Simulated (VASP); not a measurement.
# MnV (R-3m) in VASP: further runs

MnV is run at these levels: PBEsol; tasks: single point.

Program: VASP 6.6.1. These are calculated values, not measurements. Logs are shortened: lines on timing, memory, paths and dates and some standing lists are left out, and cuts for length are marked.

**1. The cell of the first run**

Symmetry: R-3m, No. 166, trigonal system. Conventional cell: a = 5.167 Å, b = 5.167 Å, c = 3.164 Å, α = 90.00°, β = 90.00°, γ = 120.00°. Mn (site symmetry -3m) has 2 V at 1.58 Å within 2.1 Å. Within 2.1 Å of V (site symmetry -3m) lie 2 Mn at 1.58 Å.

**2. Single point, PBEsol**

The input, INCAR:

```
ALGO     = Fast           # electronic algorithm
EDIFF    = 1E-6           # SCF threshold, eV
ENCUT    = 520            # plane-wave cutoff, eV
GGA      = PS             # functional
ISIF     = 2              # what is computed and relaxed
ISMEAR   = 0              # smearing method
LASPH    = T              # aspherical terms in the spheres
LCHARG   = T              # write CHGCAR
LELF     = T              # ELF
LREAL    = F              # projectors in reciprocal space
LVHAR    = T            
LWAVE    = F              # write WAVECAR
NBANDS   = 20             # bands
NELM     = 80             # most SCF steps
PREC     = Accurate       # precision mode
SIGMA    = 0.15           # smearing width, eV
```

The input, KPOINTS:

```
k-points
0
Gamma
  18 18 18
```

The input, POSCAR:

```
MnV
1.0
    3.0448092039     -0.6089618408     -0.6089618408
   -0.6089618408      3.0448092039     -0.6089618408
   -0.6089618408     -0.6089618408      3.0448092039
Mn V
1 1
Direct
    0.0000000000      0.0000000000      0.0000000000
    0.5000000000      0.5000000000      0.5000000000
```

Potentials or basis: VASP PAW PBE potentials, release 64 (Mn_pv, V_sv).

The run is started by

```console
$ cat potpaw_PBE.64/Mn_pv/POTCAR potpaw_PBE.64/V_sv/POTCAR > POTCAR
$ mpirun -np 1 vasp_std > vasp.out
```

OUTCAR:

```text
EDIFF = 1E-6
   ENCUT = 520
   GGA = PS
   ISIF = 2
   ISMEAR = 0
   LASPH = T
   LREAL = F
   NELM = 80
   PREC = Accurate

 ion  position               nearest neighbor table
   1  0.000  0.000  0.000-   2 1.58   2 1.58   2 3.03   2 3.03   2 3.03   2 3.03   2 3.03   2 3.03

   2  0.500  0.500  0.500-   1 1.58   1 1.58   1 3.03   1 3.03   1 3.03   1 3.03   1 3.03   1 3.03

  LATTYP: Found a body centered cubic cell.
 ALAT       =     3.6537710447

  Lattice vectors:

 A1 = (   3.0448092039,  -0.6089618408,  -0.6089618408)
 A2 = (  -0.6089618408,   3.0448092039,  -0.6089618408)
 A3 = (  -0.6089618408,  -0.6089618408,   3.0448092039)

Analysis of symmetry for initial positions (statically):
=====================================================================
 Subroutine PRICEL returns:
 Original cell was already a primitive cell.

 Routine SETGRP: Setting up the symmetry group for a
 body centered cubic supercell.

 Subroutine GETGRP returns: Found 12 space group operations
 (whereof 12 operations were pure point group operations)
 out of a pool of 48 trial point group operations.

The static configuration has the point symmetry D_3d.

Analysis of symmetry for dynamics (positions and initial velocities):
=====================================================================
 Subroutine PRICEL returns:
 Original cell was already a primitive cell.

 Routine SETGRP: Setting up the symmetry group for a
 body centered cubic supercell.

 Subroutine GETGRP returns: Found 12 space group operations
 (whereof 12 operations were pure point group operations)
 out of a pool of 48 trial point group operations.

The dynamic configuration has the point symmetry D_3d.

 Subroutine INISYM returns: Found 12 space group operations
 (whereof 12 operations are pure point group operations),
 and found     1 'primitive' translations

----------------------------------------------------------------------------------------

                                     Primitive cell

  volume of cell :      24.3890

  direct lattice vectors                    reciprocal lattice vectors
     3.044809204 -0.608961841 -0.608961841     0.364919782  0.091229946  0.091229946
    -0.608961841  3.044809204 -0.608961841     0.091229946  0.364919782  0.091229946
    -0.608961841 -0.608961841  3.044809204     0.091229946  0.091229946  0.364919782

  length of vectors
     3.164258544  3.164258544  3.164258544     0.387055879  0.387055879  0.387055879

  position of ions in fractional coordinates (direct lattice)
     0.000000000  0.000000000  0.000000000
     0.500000000  0.500000000  0.500000000

  ion indices of the primitive-cell ions
   primitive index   ion index
                 1           1
                 2           2

----------------------------------------------------------------------------------------

 KPOINTS: k-points

Automatic generation of k-mesh.
 Grid dimensions read from file:
 generate k-points for:   18   18   18

 Generating k-lattice:

  Cartesian coordinates                     Fractional coordinates (reciprocal lattice)
     0.020273321  0.005068330  0.005068330     0.055555556  0.000000000  0.000000000
     0.005068330  0.020273321  0.005068330     0.000000000  0.055555556  0.000000000
     0.005068330  0.005068330  0.020273321     0.000000000  0.000000000  0.055555556

  Length of vectors
     0.021503104  0.021503104  0.021503104

  Shift w.r.t. Gamma in fractional coordinates (k-lattice)
     0.000000000  0.000000000  0.000000000

 Subroutine IBZKPT returns following result:
 ===========================================

 Found    580 irreducible k-points:

 Following reciprocal coordinates:
            Coordinates               Weight
  0.000000  0.000000  0.000000      1.000000
  0.055556  0.000000  0.000000      6.000000
  0.055556  0.000000 -0.055556      6.000000
  0.111111  0.000000  0.000000      6.000000
  0.111111  0.000000 -0.111111      6.000000
  0.166667  0.000000  0.000000      6.000000
[... 16 lines left out ...]
  0.111111  0.055556  0.000000     12.000000
  0.166667  0.000000 -0.111111     12.000000
 [... further k-points ...]
   k-points           NKPTS =    580   k-points in BZ     NKDIM =    580   number of bands    NBANDS=     20
   number of dos      NEDOS =    301   number of ions     NIONS =      2
   total plane-waves  NPLWV =  13824
   dimension x,y,z NGX =    24 NGY =   24 NGZ =   24
   dimension x,y,z NGXF=    48 NGYF=   48 NGZF=   48
   ions per type =               1   1
   NGX,Y,Z   is equivalent  to a cutoff of  12.61, 12.61, 12.61 a.u.
   NGXF,Y,Z  is equivalent  to a cutoff of  25.22, 25.22, 25.22 a.u.
 SYSTEM =  unknown system
   PREC   = accura    normal or accurate (medium, high low for compatibility)
   ISTART =      0    job   : 0-new  1-cont  2-samecut
   ICHARG =      2    charge: 1-file 2-atom 10-const
   ISPIN  =      1    spin polarized calculation?
   LNONCOLLINEAR =      F non collinear calculations
   LSORBIT =      F    spin-orbit coupling
   LASPH  =      T    aspherical Exc in radial PAW
   ENCUT  =  520.0 eV  38.22 Ry    6.18 a.u.   5.88  5.88  5.88*2*pi/ulx,y,z
   NELM   =     80;   NELMIN=  2; NELMDL= -5     # of ELM steps
   EDIFF  = 0.1E-05   stopping-criterion for ELM
   LREAL  =      F    real-space projection
   EDIFFG = 0.1E-04   stopping-criterion for IOM
   NSW    =      0    number of steps for IOM
   IBRION =     -1    ionic relax: 0-MD 1-quasi-New 2-CG
   NFREE  =      0    steps in history (QN), initial steepest desc. (CG)
   ISIF   =      2    stress and relaxation
   ISYM   =      2    0-nonsym 1-usesym 2-fastsym
   POTIM  = 0.5000    time-step for ionic-motion
   TEBEG  =    0.0;   TEEND  =   0.0 temperature during run
   PSTRESS=    0.0 pullay stress
   NELECT =      26.0000    total number of electrons
   NUPDOWN=      -1.0000    fix difference up-down
   EMIN   =  10.00;   EMAX   =-10.00  energy-range for DOS
   EFERMI =   0.00;   METHOD = LEGACY
   ISMEAR =     0;   SIGMA  =   0.15  broadening in eV -4-tet -1-fermi 0-gaus
   EFERMI_NEDOS =   21; number of points for ismear=-14 and -15
   IALGO  =     68    algorithm
   IMIX   =      4    mixing-type and parameters
     AMIX     =   0.40;   BMIX     =  1.00
     AMIX_MAG =   1.60;   BMIX_MAG =  1.00
  volume/ion in A,a.u.               =      12.19        82.29
  Fermi-wavevector in a.u.,A,eV,Ry     =   1.672379  3.160337 38.053459  2.796850
  Thomas-Fermi vector in A             =   2.757536
   LORBIT       =      0    0 simple, 1 ext, 2 COOP (PROOUT), +10 PAW based schemes
   GGA     = PS    functional components
   LHFCALC =     F    Hartree Fock is set to
   AEXX    =    0.0000 exact exchange contribution
   IVDW    =     0    specifies the selected vdW correction
   LEPSILON=     F    determine dielectric tensor
   LRPA    =     F    only Hartree local field effects (RPA)
 non-spin polarized calculation
 RMM-DIIS sequential band-by-band and
 Gauss-broadening in eV      SIGMA  =   0.15
  energy-cutoff  :      520.00
  volume of cell :       24.39
 maximum number of plane-waves:       682
   NGX = 11   NGY = 11   NGZ = 11

 number of electron      25.9999982 magnetization

 Free energy of the ion-electron system (eV)
  ---------------------------------------------------
  ext. energy  EPLUGINS =         0.00000000
  ---------------------------------------------------
  free energy    TOTEN  =        -9.71422789 eV

  energy without entropy =       -9.69367497  energy(sigma->0) =       -9.70395143

 E-fermi :  10.0815     XC(G=0): -13.0186

 val. band max:       10.0781611497   @ k =   0.3889  -0.3333   0.4444
 cond. band min:      10.0833760341   @ k =   0.5000  -0.1111   0.0000
 fundamental gap:      0.0052148844
 Fermi energy:        10.0814799153

 k-point     1 :       0.0000    0.0000    0.0000
  band No.  band energies     occupation
      1     -54.3007      2.00000
      2     -42.4922      2.00000
      3     -37.8687      2.00000
      4     -37.8687      2.00000
      5     -27.7429      2.00000
      6     -27.7429      2.00000
[... 12 lines left out ...]
     19      22.5582      0.00000
     20      23.8026      0.00000

 k-point     2 :       0.0556    0.0000    0.0000
  band No.  band energies     occupation
      1     -54.3344      2.00000
      2     -42.3969      2.00000
      3     -37.8669      2.00000
      4     -37.8660      2.00000
      5     -27.7539      2.00000
      6     -27.7513      2.00000
[... 12 lines left out ...]
     19      22.6091      0.00000
     20      23.3682      0.00000

 k-point     3 :       0.0556    0.0000   -0.0556
  band No.  band energies     occupation
      1     -54.3002      2.00000
      2     -42.4924      2.00000
      3     -37.8708      2.00000
      4     -37.8692      2.00000
      5     -27.7459      2.00000
      6     -27.7435      2.00000
[... 12 lines left out ...]
     19      22.5636      0.00000
     20      23.8378      0.00000

 k-point     4 :       0.1111    0.0000    0.0000
  band No.  band energies     occupation
      1     -54.4295      2.00000
      2     -42.1197      2.00000
      3     -37.8618      2.00000
      4     -37.8582      2.00000
      5     -27.7857      2.00000
      6     -27.7754      2.00000
[... 12 lines left out ...]
     19      22.3431      0.00000
     20      22.7419      0.00000

 k-point     5 :       0.1111    0.0000   -0.1111
  band No.  band energies     occupation
      1     -54.2990      2.00000
      2     -42.4930      2.00000
      3     -37.8769      2.00000
      4     -37.8707      2.00000
      5     -27.7547      2.00000
      6     -27.7455      2.00000
[... 12 lines left out ...]
     19      22.3914      0.00000
     20      23.5448      0.00000
[... 353 lines left out ...]
      6     -27.7518      2.00000
[... 12 lines left out ...]
     19      22.5684      0.00000
     20      23.1176      0.00000

 k-point    22 :       0.1111   -0.0556   -0.0556
  band No.  band energies     occupation
      1     -54.2994      2.00000
      2     -42.4928      2.00000
      3     -37.8749      2.00000
      4     -37.8702      2.00000
      5     -27.7518      2.00000
      6     -27.7450      2.00000
[... 12 lines left out ...]
     19      22.4905      0.00000
     20      23.8415      0.00000

 k-point    23 :       0.1111    0.0556    0.0000
  band No.  band energies     occupation
      1     -54.5710      2.00000
      2     -41.6841      2.00000
      3     -37.8491      2.00000
      4     -37.8465      2.00000
      5     -27.8249      2.00000
      6     -27.8154      2.00000
[... 12 lines left out ...]
     19      21.4742      0.00000
     20      22.7129      0.00000

 k-point    24 :       0.1667    0.0000   -0.1111
  band No.  band energies     occupation
      1     -54.3320      2.00000
      2     -42.3981      2.00000
      3     -37.8789      2.00000
      4     -37.8688      2.00000
      5     -27.7718      2.00000
      6     -27.7542      2.00000
[... 12 lines left out ...]
     19      22.1427      0.00000
     20      22.7024      0.00000

 [... further k-points ...]

------------------------ aborting loop because EDIFF is reached ----------------------------------------

  FORCE on cell =-STRESS in cart. coord.  units (eV):
  Direction    XX          YY          ZZ          XY          YZ          ZX
  --------------------------------------------------------------------------------------
  -------------------------------------------------------------------------------------
  Total       21.6737514     21.6737514     21.6737514     24.2587278     24.2587278     24.2587278
  in kB     1423.8055325   1423.8055325   1423.8055325   1593.6194064   1593.6194064   1593.6194064
  external PRESSURE =    1423.8055325 kB  Pullay stress =       0.0000000 kB

 VOLUME and BASIS-vectors are now :
 -----------------------------------------------------------------------------
  energy-cutoff  :      520.00
  volume of cell :       24.39
      direct lattice vectors                 reciprocal lattice vectors
     3.044809204 -0.608961841 -0.608961841     0.364919782  0.091229946  0.091229946
    -0.608961841  3.044809204 -0.608961841     0.091229946  0.364919782  0.091229946
    -0.608961841 -0.608961841  3.044809204     0.091229946  0.091229946  0.364919782

 POSITION                                       TOTAL-FORCE (eV/Angst)
 -----------------------------------------------------------------------------------
      0.00000      0.00000      0.00000        -0.000000      0.000000     -0.000000
      0.91344      0.91344      0.91344         0.000000     -0.000000      0.000000
 -----------------------------------------------------------------------------------
    total drift:                                0.000000      0.000000     -0.000000

  FREE ENERGIE OF THE ION-ELECTRON SYSTEM (eV)
  ---------------------------------------------------
  free  energy   TOTEN  =        -9.7142278892 eV

  energy  without entropy=       -9.6936749701  energy(sigma->0) =       -9.70395143
```

Wall time 80 s (1 thread of Intel Xeon 6975P-C (Granite Rapids), shared host); peak memory 0.37 GiB.

What came out:

* Free energy: -9.7142 eV
* Pressure: 142.4 GPa
* Band gap on the k mesh: zero (band 13 reaches 11.96 eV, above the bottom of band 14 at 9.41 eV)

Stress tensor (GPa, compression positive):
```
142.38 159.36 159.36
159.36 142.38 159.36
159.36 159.36 142.38
```

Levels at points of the mesh, in eV from the Fermi level:
```csv
k point,band 11,band 12,band 13,band 14,band 15,band 16
"(0.00, 0.00, 0.00)",-4.36,-2.68,-2.68,2.36,2.36,6.72
"(0.50, 0.00, 0.00)",-1.58,-1.15,-1.10,-0.03,0.13,0.16
"(0.50, 0.00, 0.50)",-4.50,-1.84,-0.65,2.09,2.12,4.26
"(0.50, 0.50, 0.50)",-2.74,-0.46,-0.46,0.28,0.96,0.96
```

Caveat: the PAW data sets were made with another functional, which shifts forces and pressure a little. Spin polarisation is off, so any magnetic state and its effect on volume and gap are missing.

**3. Single point, PBEsol**

The input, INCAR:

```
SYSTEM = MnV
ALGO     = Fast           ! electronic algorithm
EDIFF    = 1E-6           ! SCF threshold, eV
ENCUT    = 520            ! plane-wave cutoff, eV
GGA      = PS             ! functional
ISIF     = 2              ! what is computed and relaxed
ISMEAR   = 0              ! smearing method
LASPH    = .TRUE.         ! aspherical terms in the spheres
LCHARG   = .TRUE.         ! write CHGCAR
LELF     = .TRUE.         ! ELF
LREAL    = .FALSE.        ! projectors in reciprocal space
LVHAR    = .TRUE.       
LWAVE    = .FALSE.        ! write WAVECAR
NBANDS   = 20             ! bands
NELM     = 100            ! most SCF steps
PREC     = Accurate       ! precision mode
SIGMA    = 0.15           ! smearing width, eV
```

The input, KPOINTS:

```
k-points
0
G
  18 18 18
  0 0 0
```

The input, POSCAR:

```
MnV
1.0
    2.9364768709     -0.3142355323     -0.3142355323
   -0.3142355323      2.9364768709     -0.3142355323
   -0.3142355323     -0.3142355323      2.9364768709
Mn V
1 1
Direct
    0.0000000000      0.0000000000      0.0000000000
    0.5000000000      0.5000000000      0.5000000000
```

Potentials or basis: VASP PAW PBE potentials, release 64 (Mn_pv, V_sv).

The run is started by

```console
$ cat potpaw_PBE.64/Mn_pv/POTCAR potpaw_PBE.64/V_sv/POTCAR > POTCAR
$ mpirun -np 1 vasp_std > vasp.out
```

OUTCAR:

```text
SYSTEM = MnV
   EDIFF = 1E-6
   ENCUT = 520
   GGA = PS
   ISIF = 2
   ISMEAR = 0
   LASPH = .TRUE.
   LREAL = .FALSE.
   NELM = 100
   PREC = Accurate

 ion  position               nearest neighbor table
   1  0.000  0.000  0.000-   2 2.00   2 2.00   2 2.74   2 2.74   2 2.74   2 2.74   2 2.74   2 2.74

   2  0.500  0.500  0.500-   1 2.00   1 2.00   1 2.74   1 2.74   1 2.74   1 2.74   1 2.74   1 2.74

  LATTYP: Found a trigonal (rhomboedric) cell.
 ALAT       =     2.9699131894
 COS(alpha) =    -0.1980352222

  Lattice vectors:
[... 743 lines left out ...]

  FORCE on cell =-STRESS in cart. coord.  units (eV):
  Direction    XX          YY          ZZ          XY          YZ          ZX
  --------------------------------------------------------------------------------------
  -------------------------------------------------------------------------------------
  Total        0.8329083      0.8329083      0.8329083      4.4218178      4.4218178      4.4218178
  in kB       54.7159299     54.7159299     54.7159299    290.4808006    290.4808006    290.4808006
  external PRESSURE =      54.7159299 kB  Pullay stress =       0.0000000 kB

 VOLUME and BASIS-vectors are now :
 -----------------------------------------------------------------------------
  energy-cutoff  :      520.00
  volume of cell :       24.39
      direct lattice vectors                 reciprocal lattice vectors
     2.936476871 -0.314235532 -0.314235532     0.349508075  0.041883199  0.041883199
    -0.314235532  2.936476871 -0.314235532     0.041883199  0.349508075  0.041883199
    -0.314235532 -0.314235532  2.936476871     0.041883199  0.041883199  0.349508075

 POSITION                                       TOTAL-FORCE (eV/Angst)
 -----------------------------------------------------------------------------------
      0.00000      0.00000      0.00000         0.000000     -0.000000      0.000000
      1.15400      1.15400      1.15400        -0.000000      0.000000     -0.000000
 -----------------------------------------------------------------------------------
    total drift:                                0.000000      0.000000     -0.000000

  FREE ENERGIE OF THE ION-ELECTRON SYSTEM (eV)
  ---------------------------------------------------
  free  energy   TOTEN  =       -18.5831743050 eV

  energy  without entropy=      -18.5630649596  energy(sigma->0) =      -18.57311963
```

Wall time 75 s (1 thread of Intel Xeon 6975P-C (Granite Rapids), shared host); peak memory 0.37 GiB.

Results:

```yaml
Free_energy: -18.5832 eV
Pressure: 5.5 GPa
Band_gap_on_the_k_mesh: zero (band 13 reaches 10.86 eV, above the bottom of band 14 at 9.82 eV)
```

Levels at points of the mesh, in eV from the Fermi level:
```tsv
k point	band 9	band 10	band 11	band 12	band 13	band 14	band 15	band 16	band 17	band 18
(0.00, 0.00, 0.00)	-4.50	-4.50	-3.69	-1.13	-1.13	1.53	1.53	2.86	2.86	4.36
(0.50, 0.00, 0.00)	-3.93	-2.07	-1.57	-0.72	-0.42	-0.31	0.38	0.39	0.91	1.47
(0.50, 0.50, 0.00)	-4.35	-3.81	-2.70	-0.87	0.19	0.83	1.83	2.66	3.26	3.34
(0.50, 0.50, 0.50)	-2.80	-2.71	-2.71	-0.99	-0.56	0.33	0.33	1.79	1.79	8.26
```

Caveat: the PAW data sets were made with another functional, which shifts forces and pressure a little.
